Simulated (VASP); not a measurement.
# BN, surface energy: which settings are enough?

BN, slab, 22 atoms in the cell. PBE; PAW potentials N, B (PBE set). VASP 6.6.1.

Wanted: surface energy, atoms not relaxed within 0.02 J/m²; face levels within 0.04 eV.

Crystal: BN, F-43m; Face: (1 1 0); Starting cell: bulk cell relaxed first with the same functional.

Face levels: vacuum level at each face, counted from the valence top.

The series start from vacuum (Å): 12; k spacing (1/Å): 0.35; Smearing SIGMA (eV): 0.05; Cutoff ENCUT (eV): 525; SCF threshold EDIFF (eV): 1e-6; PREC: Accurate; LREAL: .FALSE.; ALGO: Normal; atomic planes: 6. Each series keeps the choices made before it, and each single choice may use up half of a tolerance. Times cover all steps of a run.

## Vacuum (Å)

| Vacuum (Å) | Surface energy, atoms not relaxed (J/m²) | Face levels, largest deviation (eV) |
|---|---|---|
| 5 | 4.622 | 0.026 |
| 7 | 4.627 | 0.002 |
| 9 | 4.627 | 0.005 |
| 12 | 4.627 | 0.000 |
| 15 | 4.627 | 0.001 |
| 20 (reference) | 4.627 | 0.000 |

Chosen: 7, the loosest value from which every tighter one stays within half of the tolerance.

## k spacing (1/Å)

| k spacing (1/Å) | Surface energy, atoms not relaxed (J/m²) | Face levels, largest deviation (eV) | Time (s) |
|---|---|---|---|
| 0.8 | 4.637 | 0.017 | 12 |
| 0.6 | 4.622 | 0.001 | 13 |
| 0.45 | 4.628 | 0.003 | 23 |
| 0.35 | 4.627 | 0.000 | 37 |
| 0.25 | 4.627 | 0.000 | 36 |
| 0.2 (reference) | 4.627 | 0.000 | 51 |

Chosen: 0.6.

## Cutoff ENCUT (eV)

| Cutoff ENCUT (eV) | Surface energy, atoms not relaxed (J/m²) | Face levels, largest deviation (eV) | Time (s) |
|---|---|---|---|
| 320 | 4.615 | 0.034 | 7.1 |
| 400 | 4.618 | 0.007 | 8.2 |
| 460 | 4.622 | 0.001 | 10 |
| 525 | 4.622 | 0.001 | 10 |
| 600 | 4.623 | 0.000 | 10 |
| 725 (reference) | 4.622 | 0.000 | 13 |

Chosen: 400.

## SCF threshold EDIFF (eV)

| SCF threshold EDIFF (eV) | Surface energy, atoms not relaxed (J/m²) | Face levels, largest deviation (eV) | Time (s) |
|---|---|---|---|
| 0.001 | 4.619 | 0.234 | 5.8 |
| 0.0001 | 4.618 | 0.002 | 6.9 |
| 1e-5 | 4.618 | 0.002 | 6.8 |
| 1e-6 | 4.618 | 0.001 | 8.2 |
| 1e-7 (reference) | 4.618 | 0.000 | 7.5 |

Chosen: 0.0001.

## PREC

| PREC | Surface energy, atoms not relaxed (J/m²) | Face levels, largest deviation (eV) | Time (s) |
|---|---|---|---|
| Accurate | 4.618 | 0.000 | 6.9 |
| Normal | 4.618 | 0.001 | 5.5 |

Chosen: Normal; it saves 1.4 s of 6.9.

## LREAL

| LREAL | Surface energy, atoms not relaxed (J/m²) | Face levels, largest deviation (eV) | Time (s) |
|---|---|---|---|
| .FALSE. | 4.618 | 0.000 | 5.5 |
| Auto | 4.619 | 0.000 | 6.4 |

Chosen: .FALSE.; no other choice that stays within half of the tolerance saves 30 % of the time.

## ALGO

| ALGO | Surface energy, atoms not relaxed (J/m²) | Face levels, largest deviation (eV) | Time (s) |
|---|---|---|---|
| Normal | 4.618 | 0.000 | 5.5 |
| Fast | 4.618 | 0.013 | 5.0 |
| All | 4.618 | 0.003 | 5.6 |

Chosen: Normal.

## Atomic planes

| Atomic planes | Surface energy, atoms not relaxed (J/m²) | Face levels, largest deviation (eV) | Time (s) |
|---|---|---|---|
| 4 | 4.587 | 0.334 | 4.6 |
| 6 | 4.618 | 0.145 | 5.5 |
| 9 | 4.623 | 0.029 | 7.0 |
| 11 (reference) | 4.617 | 0.000 | 8.3 |

Chosen: 11; the next looser run is off by more than half of the tolerance, so convergence isn't shown beyond this value.

Also changed on the way: Smearing SIGMA (eV): 0.2.

## All choices together

| Input | Surface energy, atoms not relaxed (J/m²) | Face levels, largest deviation (eV) | Time (s) |
|---|---|---|---|
| chosen settings | 4.629 | 0.009 | 15 |
| reference settings throughout | 4.630 | 0.000 | 298 |

The chosen settings stay within the tolerance of the reference run, but the reference itself isn't shown to be converged in: atomic planes.

Values of the reference run: Face levels: 5.956, 5.956 eV.

The joint check then changed k spacing (1/Å) from 0.6 to 0.45, and the input below holds these values.

## The input

INCAR.step1:
```
ALGO = Normal
EDIFF = 1E-4
ENCUT = 400
GGA = PE
ISMEAR = 0
KPAR = 8
LASPH = True
LCHARG = False
LREAL = False
LWAVE = False
NELM = 120
PREC = Normal
SIGMA = 0.2
```

INCAR.step2, as INCAR.step1 but for:
```
+ DIPOL = 0.5 0.5 0.5
+ IDIPOL = 3
+ LDIPOL = True
+ LVACPOTAV = True
+ LVHAR = True
```

KPOINTS.step1:
```
Automatic mesh
0
Gamma
  6 4 41
  0 0 0
```

KPOINTS.step2:
```
Automatic mesh
0
Gamma
  6 4 1
  0 0 0
```

POSCAR.step1:
```
BN
1.0
    2.5629243590      0.0000000000      0.0000000000
    0.0000000000      3.6245223878      0.0000000000
    1.2814621795      1.8122611939      1.2814621795
N B
1 1
Direct
    0.5000000000      0.2500000000      0.0000000000
    0.0000000000      0.0000000000      0.0000000000
```

POSCAR.step2:
```
BN
1.0
    2.5629243590      0.0000000000      0.0000000000
    0.0000000000      3.6245223878      0.0000000000
    0.0000000000      0.0000000000     19.8146217972
N B
11 11
Direct
    0.7500000000      0.5000000000      0.1766372347
    0.2500000000      0.0000000000      0.2413097878
    0.7500000000      0.5000000000      0.3059823409
    0.2500000000      0.0000000000      0.3706548939
    0.7500000000      0.5000000000      0.4353274470
    0.2500000000      0.0000000000      0.5000000000
    0.7500000000      0.5000000000      0.5646725530
    0.2500000000      0.0000000000      0.6293451061
    0.7500000000      0.5000000000      0.6940176591
    0.2500000000      0.0000000000      0.7586902122
    0.7500000000      0.5000000000      0.8233627653
    0.2500000000      0.2500000000      0.1766372347
    0.7500000000      0.7500000000      0.2413097878
    0.2500000000      0.2500000000      0.3059823409
    0.7500000000      0.7500000000      0.3706548939
    0.2500000000      0.2500000000      0.4353274470
    0.7500000000      0.7500000000      0.5000000000
    0.2500000000      0.2500000000      0.5646725530
    0.7500000000      0.7500000000      0.6293451061
    0.2500000000      0.2500000000      0.6940176591
    0.7500000000      0.7500000000      0.7586902122
    0.2500000000      0.2500000000      0.8233627653
```

Commands (each step's output is kept before the next begins):
```
cat potpaw_PBE.64/N/POTCAR potpaw_PBE.64/B/POTCAR > POTCAR
cp INCAR.step1 INCAR
cp KPOINTS.step1 KPOINTS
cp POSCAR.step1 POSCAR
mpirun -np 8 vasp_std > vasp.out
rm WAVECAR CHG
cp INCAR.step2 INCAR
cp KPOINTS.step2 KPOINTS
cp POSCAR.step2 POSCAR
mpirun -np 8 vasp_std > vasp.out
```

Limits: The face is cut as in the bulk; no reconstruction is tried; the program found no field-free region, so the vacuum level is rough; the atoms keep their starting positions, so the number serves for convergence, not as the relaxed result; band edges are those on the mesh, and even and odd meshes hold different points.

The chosen input took VASP 6.6.1 15 s on 8 cores (Intel Xeon Platinum 8488C (Sapphire Rapids)), a shared host.

## An input that fails: LDIPOL without a direction

It runs to its end, but against the unchanged starting input it is off by 2.211 J/m² in the surface energy, atoms not relaxed, 0.003 eV in the face levels.

Changes against the starting input:
```
(step 2)
- IDIPOL = 3
```
